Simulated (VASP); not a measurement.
# SmClO (P4/nmm) in VASP: single point with r2SCAN+U

Aim: the single point of SmClO with r2SCAN+U.

All numbers are computed with VASP 6.6.1; they aren't measurements. Logs are shortened: lines on timing, memory, paths and dates and some standing lists are left out, and cuts for length are marked.

## Step 1: The cell of the first run

It takes space group P4/nmm (No. 129, tetragonal). The conventional cell has a = 3.982 Å, b = 3.982 Å, c = 6.721 Å, α = 90.00°, β = 90.00°, γ = 90.00°. Sm (site symmetry 4mm) has 4 O at 2.30 Å and 5 Cl at 3.09 to 3.12 Å within 3.2 Å. Within 4.1 Å of Cl (site symmetry 4mm) lie 6 Sm at 3.09 to 3.63 Å and 4 O at 3.19 Å and 8 Cl at 3.31 to 3.98 Å. Within 3.0 Å of O (site symmetry -4m2) lie 4 Sm at 2.30 Å and 4 O at 2.82 Å.

## Step 2: Single point, r2SCAN+U, collinear spin, antiferromagnetic start

POSCAR reads:

```
SmClO
1.0
    3.9820000000      0.0000000000      0.0000000000
    0.0000000000      3.9820000000      0.0000000000
    0.0000000000      0.0000000000      6.7210000000
Sm Cl O
2 2 2
Direct
    0.0000000000      0.5000000000      0.1700000000
    0.5000000000      0.0000000000      0.8300000000
    0.0000000000      0.5000000000      0.6300000000
    0.5000000000      0.0000000000      0.3700000000
    0.0000000000      0.0000000000      0.0000000000
    0.5000000000      0.5000000000      0.0000000000
```

INCAR.step1 reads:

```
SYSTEM = SmClO
ALGO     = Normal         ! electronic algorithm
EDIFF    = 1E-4           ! SCF threshold, eV
ENCUT    = 520            ! plane-wave cutoff, eV
GGA      = PE             ! functional
ISMEAR   = 1              ! smearing method
ISPIN    = 2              ! spin polarisation
LASPH    = .True.         ! aspherical terms in the spheres
LCHARG   = .False.        ! write CHGCAR
LDAU     = .True.         ! DFT+U
LDAUJ    = 0 0 0        
LDAUL    = 3 -1 -1        ! shell
LDAUTYPE = 2            
LDAUU    = 4.5 0 0        ! U, eV
LMAXMIX  = 6              ! l up to which the mixer works
LREAL    = .False.        ! projectors in reciprocal space
LWAVE    = .True.         ! write WAVECAR
MAGMOM   = 6.5 -6.5 0 0 0 0 ! initial moments
NBANDS   = 42             ! bands
NELM     = 150            ! most SCF steps
PREC     = Accurate       ! precision mode
SIGMA    = 0.1            ! smearing width, eV
```

INCAR.step2 reads:

```
SYSTEM = SmClO
ALGO     = Normal         ! electronic algorithm
EDIFF    = 1E-7           ! SCF threshold, eV
ENCUT    = 520            ! plane-wave cutoff, eV
ISIF     = 2              ! what is computed and relaxed
ISMEAR   = 1              ! smearing method
ISPIN    = 2              ! spin polarisation
ISTART   = 1            
LASPH    = .True.         ! aspherical terms in the spheres
LCHARG   = .True.         ! write CHGCAR
LDAU     = .True.         ! DFT+U
LDAUJ    = 0 0 0        
LDAUL    = 3 -1 -1        ! shell
LDAUPRINT= 1            
LDAUTYPE = 2            
LDAUU    = 4.5 0 0        ! U, eV
LELF     = .True.         ! ELF
LMAXMIX  = 6              ! l up to which the mixer works
LMIXTAU  = .True.       
LORBIT   = 11             ! projections on sites
LREAL    = .False.        ! projectors in reciprocal space
LVHAR    = .True.       
LWAVE    = .False.        ! write WAVECAR
MAGMOM   = 6.5 -6.5 0 0 0 0 ! initial moments
METAGGA  = R2SCAN         ! meta-GGA
NBANDS   = 42             ! bands
NELM     = 150            ! most SCF steps
PREC     = Accurate       ! precision mode
SIGMA    = 0.1            ! smearing width, eV
```

KPOINTS reads:

```
k-points
0
Gamma
  6 6 3
  0 0 0
```

Potentials or basis: VASP PAW PBE potentials, release 64 (Sm, Cl, O).

Run with:

```bash
$ cat potpaw_PBE.64/Sm/POTCAR potpaw_PBE.64/Cl/POTCAR potpaw_PBE.64/O/POTCAR > POTCAR
$ cp INCAR.step1 INCAR
$ mpirun -np 1 vasp_std > vasp.out
$ cp INCAR.step2 INCAR
$ mpirun -np 1 vasp_std > vasp.out
```

OUTCAR:

```text
SYSTEM = SmClO
   EDIFF = 1E-7
   ENCUT = 520
   ISIF = 2
   ISMEAR = 1
   ISPIN = 2
   ISTART = 1
   LASPH = .True.
   LORBIT = 11
   LREAL = .False.
   METAGGA = R2SCAN
   NELM = 150
   PREC = Accurate

 ion  position               nearest neighbor table
   1  0.000  0.500  0.170-   5 2.30   6 2.30   5 2.30   6 2.30   3 3.09
   2  0.500  0.000  0.830-   5 2.30   6 2.30   6 2.30   5 2.30   4 3.09
   3  0.000  0.500  0.630-   1 3.09
   4  0.500  0.000  0.370-   2 3.09
   5  0.000  0.000  0.000-   1 2.30   2 2.30   1 2.30   2 2.30
   6  0.500  0.500  0.000-   1 2.30   2 2.30   2 2.30   1 2.30

  LATTYP: Found a simple tetragonal cell.
 ALAT       =     3.9820000000
 C/A-ratio  =     1.6878453039

  Lattice vectors:

 A1 = (   3.9820000000,   0.0000000000,   0.0000000000)
 A2 = (   0.0000000000,   3.9820000000,   0.0000000000)
 A3 = (   0.0000000000,   0.0000000000,   6.7210000000)

Analysis of symmetry for initial positions (statically):
=====================================================================
 Subroutine PRICEL returns:
 Original cell was already a primitive cell.

 Routine SETGRP: Setting up the symmetry group for a
 simple tetragonal supercell.

 Subroutine GETGRP returns: Found 16 space group operations
 (whereof  8 operations were pure point group operations)
 out of a pool of 16 trial point group operations.

The static configuration has the point symmetry D_2d.
 The point group associated with its full space group is D_4h.

Analysis of symmetry for dynamics (positions and initial velocities):
=====================================================================
 Subroutine PRICEL returns:
 Original cell was already a primitive cell.

 Routine SETGRP: Setting up the symmetry group for a
 simple tetragonal supercell.

 Subroutine GETGRP returns: Found 16 space group operations
 (whereof  8 operations were pure point group operations)
 out of a pool of 16 trial point group operations.

The dynamic configuration has the point symmetry D_2d.
 The point group associated with its full space group is D_4h.

Analysis of structural, dynamic, and magnetic symmetry:
=====================================================================
 Subroutine PRICEL returns:
 Original cell was already a primitive cell.

 Routine SETGRP: Setting up the symmetry group for a
 simple tetragonal supercell.

 Subroutine GETGRP returns: Found 16 space group operations
 (whereof  8 operations were pure point group operations)
 out of a pool of 16 trial point group operations.

The overall configuration has the point symmetry D_2d.
 The point group associated with its full space group is D_4h.

 Subroutine INISYM returns: Found 16 space group operations
 (whereof  8 operations are pure point group operations),
 and found     1 'primitive' translations

[... 198 lines left out ...]

  0.9936 -0.0000  0.0014 -0.0000 -0.0000 -0.0000 -0.0000
 -0.0000  0.9940 -0.0000  0.0000  0.0000  0.0000  0.0000
  0.0014 -0.0000  0.9938 -0.0000 -0.0000  0.0000 -0.0000
 -0.0000  0.0000 -0.0000  0.0201  0.0000  0.0000 -0.0000
 -0.0000  0.0000 -0.0000  0.0000  0.9938  0.0000 -0.0014
 -0.0000  0.0000  0.0000  0.0000  0.0000  0.0337 -0.0000
 -0.0000  0.0000 -0.0000 -0.0000 -0.0014 -0.0000  0.9936

 occupancies and eigenvectors

  o =  0.0046  v = -0.0000  0.0000  0.0000  0.0000  0.9651  0.0000  0.2617  0.0000  0.0000  0.0000  0.0000  0.0000  0.0000  0.0000      0.0000  0.0000  0.0000  0.0000  0.0000  0.0000  0.0000  0.0000  0.0000  0.0000  0.0000  0.0000  0.0000  0.0000
  o =  0.0046  v =  0.2617 -0.0000 -0.9651 -0.0000  0.0000 -0.0000  0.0000  0.0000  0.0000  0.0000  0.0000  0.0000  0.0000  0.0000      0.0000  0.0000  0.0000  0.0000  0.0000  0.0000  0.0000  0.0000  0.0000  0.0000  0.0000  0.0000  0.0000  0.0000
  o =  0.0065  v = -0.0000 -1.0000  0.0000  0.0000 -0.0000 -0.0000  0.0000  0.0000  0.0000  0.0000  0.0000  0.0000  0.0000  0.0000      0.0000  0.0000  0.0000  0.0000  0.0000  0.0000  0.0000  0.0000  0.0000  0.0000  0.0000  0.0000  0.0000  0.0000
  o =  0.0091  v = -0.0000 -0.0000 -0.0000 -0.0000  0.2617  0.0000 -0.9651  0.0000  0.0000  0.0000  0.0000  0.0000  0.0000  0.0000      0.0000  0.0000  0.0000  0.0000  0.0000  0.0000  0.0000  0.0000  0.0000  0.0000  0.0000  0.0000  0.0000  0.0000
  o =  0.0091  v =  0.9651 -0.0000  0.2617 -0.0000  0.0000  0.0000 -0.0000  0.0000  0.0000  0.0000  0.0000  0.0000  0.0000  0.0000      0.0000  0.0000  0.0000  0.0000  0.0000  0.0000  0.0000  0.0000  0.0000  0.0000  0.0000  0.0000  0.0000  0.0000
  o =  0.0121  v = -0.0000 -0.0000 -0.0000 -1.0000 -0.0000 -0.0000  0.0000  0.0000  0.0000  0.0000  0.0000  0.0000  0.0000  0.0000      0.0000  0.0000  0.0000  0.0000  0.0000  0.0000  0.0000  0.0000  0.0000  0.0000  0.0000  0.0000  0.0000  0.0000
  o =  0.0201  v =  0.0000  0.0000  0.0000  0.0000  0.0000  0.0000  0.0000 -0.0000 -0.0000  0.0000 -1.0000  0.0000  0.0000  0.0000      0.0000  0.0000  0.0000  0.0000  0.0000  0.0000  0.0000  0.0000  0.0000  0.0000  0.0000  0.0000  0.0000  0.0000
  o =  0.0205  v =  0.0000  0.0000  0.0000  0.0000 -0.0000 -1.0000  0.0000  0.0000  0.0000  0.0000  0.0000  0.0000  0.0000  0.0000      0.0000  0.0000  0.0000  0.0000  0.0000  0.0000  0.0000  0.0000  0.0000  0.0000  0.0000  0.0000  0.0000  0.0000
  o =  0.0337  v =  0.0000  0.0000  0.0000  0.0000  0.0000  0.0000  0.0000  0.0000  0.0000 -0.0000  0.0000  0.0000  1.0000 -0.0000      0.0000  0.0000  0.0000  0.0000  0.0000  0.0000  0.0000  0.0000  0.0000  0.0000  0.0000  0.0000  0.0000  0.0000
  o =  0.9923  v =  0.0000  0.0000  0.0000  0.0000  0.0000  0.0000  0.0000  0.0000  0.0000 -0.0000 -0.0000 -0.6717  0.0000 -0.7408      0.0000  0.0000  0.0000  0.0000  0.0000  0.0000  0.0000  0.0000  0.0000  0.0000  0.0000  0.0000  0.0000  0.0000
  o =  0.9923  v =  0.0000  0.0000  0.0000  0.0000  0.0000  0.0000  0.0000  0.7408  0.0000 -0.6717  0.0000  0.0000 -0.0000  0.0000      0.0000  0.0000  0.0000  0.0000  0.0000  0.0000  0.0000  0.0000  0.0000  0.0000  0.0000  0.0000  0.0000  0.0000
  o =  0.9940  v =  0.0000  0.0000  0.0000  0.0000  0.0000  0.0000  0.0000 -0.0000  1.0000 -0.0000 -0.0000  0.0000 -0.0000  0.0000      0.0000  0.0000  0.0000  0.0000  0.0000  0.0000  0.0000  0.0000  0.0000  0.0000  0.0000  0.0000  0.0000  0.0000
  o =  0.9951  v =  0.0000  0.0000  0.0000  0.0000  0.0000  0.0000  0.0000  0.0000  0.0000  0.0000 -0.0000 -0.7408  0.0000  0.6717      0.0000  0.0000  0.0000  0.0000  0.0000  0.0000  0.0000  0.0000  0.0000  0.0000  0.0000  0.0000  0.0000  0.0000
  o =  0.9951  v =  0.0000  0.0000  0.0000  0.0000  0.0000  0.0000  0.0000 -0.6717 -0.0000 -0.7408  0.0000 -0.0000  0.0000  0.0000      0.0000  0.0000  0.0000  0.0000  0.0000  0.0000  0.0000  0.0000  0.0000  0.0000  0.0000  0.0000  0.0000  0.0000

 number of electron      57.9999970 magnetization       0.0000000

 Free energy of the ion-electron system (eV)
  ---------------------------------------------------
  ext. energy  EPLUGINS =         0.00000000
  ---------------------------------------------------
  free energy    TOTEN  =      -115.43165208 eV

  energy without entropy =     -115.43408382  energy(sigma->0) =     -115.43246266

 E-fermi :   2.0909     XC(G=0): -11.0590

 val. band max:        2.0660429410   @ k =   0.0000   0.0000   0.0000
 cond. band min:       4.9919398895   @ k =   0.5000   0.5000   0.3333
 fundamental gap:      2.9258969485
 Fermi energy:         2.0908790557

 spin component 1

 k-point     1 :       0.0000    0.0000    0.0000
  band No.  band energies     occupation
      1     -38.1607      1.00000
      2     -35.5383      1.00000
      3     -17.9894      1.00000
      4     -16.6687      1.00000
      5     -16.6687      1.00000
      6     -16.1258      1.00000
[... 869 lines left out ...]
     40       9.0602      0.00000
     41       9.8437      0.00000
 Fermi energy:         2.0908790557

 spin component 2

 k-point     1 :       0.0000    0.0000    0.0000
  band No.  band energies     occupation
      1     -38.1607      1.00000
      2     -35.5383      1.00000
      3     -17.9894      1.00000
      4     -16.6687      1.00000
      5     -16.6687      1.00000
      6     -16.1258      1.00000
[... 869 lines left out ...]
     40       9.0602      0.00000
     41       9.8437      0.00000
 [bands above 41 left out]

------------------------ aborting loop because EDIFF is reached ----------------------------------------

  FORCE on cell =-STRESS in cart. coord.  units (eV):
  Direction    XX          YY          ZZ          XY          YZ          ZX
  --------------------------------------------------------------------------------------
  -------------------------------------------------------------------------------------
  Total        1.1501260      1.1501260      1.4441771      0.0000000      0.0000000      0.0000000
  in kB       17.2909788     17.2909788     21.7117394      0.0000000      0.0000000      0.0000000
  external PRESSURE =      18.7645657 kB  Pullay stress =       0.0000000 kB

 VOLUME and BASIS-vectors are now :
 -----------------------------------------------------------------------------
  energy-cutoff  :      520.00
  volume of cell :      106.57
      direct lattice vectors                 reciprocal lattice vectors
     3.982000000  0.000000000  0.000000000     0.251130085  0.000000000  0.000000000
     0.000000000  3.982000000  0.000000000     0.000000000  0.251130085  0.000000000
     0.000000000  0.000000000  6.721000000     0.000000000  0.000000000  0.148787383

 POSITION                                       TOTAL-FORCE (eV/Angst)
 -----------------------------------------------------------------------------------
      0.00000      1.99100      1.14257         0.000000      0.000000      0.590805
      1.99100      0.00000      5.57843         0.000000      0.000000     -0.590805
      0.00000      1.99100      4.23423         0.000000      0.000000     -0.054724
      1.99100      0.00000      2.48677         0.000000      0.000000      0.054724
      0.00000      0.00000      0.00000        -0.000000      0.000000     -0.000000
      1.99100      1.99100      0.00000         0.000000     -0.000000     -0.000000
 -----------------------------------------------------------------------------------
    total drift:                                0.000000      0.000000      0.000000

  FREE ENERGIE OF THE ION-ELECTRON SYSTEM (eV)
  ---------------------------------------------------
  free  energy   TOTEN  =      -115.4316520837 eV

  energy  without entropy=     -115.4340838179  energy(sigma->0) =     -115.43246266

 total charge

# of ion       s       p       d       f       tot
--------------------------------------------------
    1        2.038   5.700   0.545   5.080  13.363
    2        2.038   5.700   0.545   5.080  13.363
    3        1.603   3.605   0.000   0.000   5.208
    4        1.603   3.605   0.000   0.000   5.208
    5        1.569   3.531   0.000   0.000   5.099
    6        1.569   3.531   0.000   0.000   5.099
--------------------------------------------------
tot         10.421  25.670   1.089  10.160  47.340

 magnetization (x)

# of ion       s       p       d       f       tot
--------------------------------------------------
    1       -0.030  -0.150   0.054   4.952   4.826
    2        0.030   0.150  -0.054  -4.952  -4.826
    3        0.000   0.007   0.000   0.000   0.008
    4       -0.000  -0.007   0.000   0.000  -0.008
    5        0.000   0.000   0.000   0.000   0.000
    6        0.000   0.000   0.000   0.000   0.000
--------------------------------------------------
tot          0.000   0.000   0.000   0.000   0.000
```

Wall time 17 min (1 thread of Intel Xeon 8259CL, shared host); peak memory 0.36 GiB.

What came out:

| Item | Value |
| --- | --- |
| Free energy | -115.4317 eV |
| Pressure | 1.9 GPa |
| Largest force | 0.591 eV/Å |
| Band gap on the k mesh | 2.93 eV (least direct gap 2.96 eV) |
| Net moment | 0.00 μB per cell |
| Site moments | Sm +4.83, -4.83; Cl +0.01, -0.01; O +0.00 μB |
| Valence electrons inside the program's atomic spheres | Sm 13.36; Cl 5.21; O 5.10 |

Forces in eV/Å, atoms in the order of the input:
```
Sm   0.000  0.000  0.591
Sm   0.000  0.000 -0.591
Cl   0.000  0.000 -0.055
Cl   0.000  0.000  0.055
O    0.000  0.000  0.000
O    0.000  0.000  0.000
```

Levels at points of the mesh, in eV from the valence-band top:
Spin up:
| k point | band 27 | band 28 | band 29 | band 30 | band 31 | band 32 |
| --- | --- | --- | --- | --- | --- | --- |
| (0.00, 0.00, 0.00) | -0.62 | 0.00 | 0.00 | 2.96 | 2.98 | 5.08 |
| (0.50, 0.00, 0.00) | -1.19 | -0.76 | -0.49 | 3.02 | 3.19 | 5.22 |
| (0.50, 0.50, 0.00) | -0.85 | -0.29 | -0.29 | 2.95 | 3.36 | 5.15 |
Spin down:
```tsv
k point	band 26	band 27	band 28	band 29	band 30	band 31	band 32	band 33
(0.00, 0.00, 0.00)	-1.11	-0.62	0.00	0.00	2.96	2.98	5.08	5.16
(0.50, 0.00, 0.00)	-1.32	-1.19	-0.76	-0.49	3.02	3.19	5.22	5.77
(0.50, 0.50, 0.00)	-0.94	-0.85	-0.29	-0.29	2.95	3.36	5.15	5.95
```

Eigenvalues of the final occupation matrices:
| site | spin | trace | eigenvalues |
| --- | --- | --- | --- |
| site 1 f | 1 | 5.02 | 0.02 0.03 0.99 0.99 0.99 1.00 1.00 |
| site 1 f | 2 | 0.07 | 0.00 0.00 0.01 0.01 0.01 0.01 0.02 |
| site 2 f | 1 | 0.07 | 0.00 0.00 0.01 0.01 0.01 0.01 0.02 |
| site 2 f | 2 | 5.02 | 0.02 0.03 0.99 0.99 0.99 1.00 1.00 |

Caveat: the magnetic or orbital state may not be the lowest; the PAW data sets were made with another functional, which shifts forces and pressure a little; spin-orbit coupling is left out, which moves the levels of the heavy elements. A k mesh can miss the band edges.
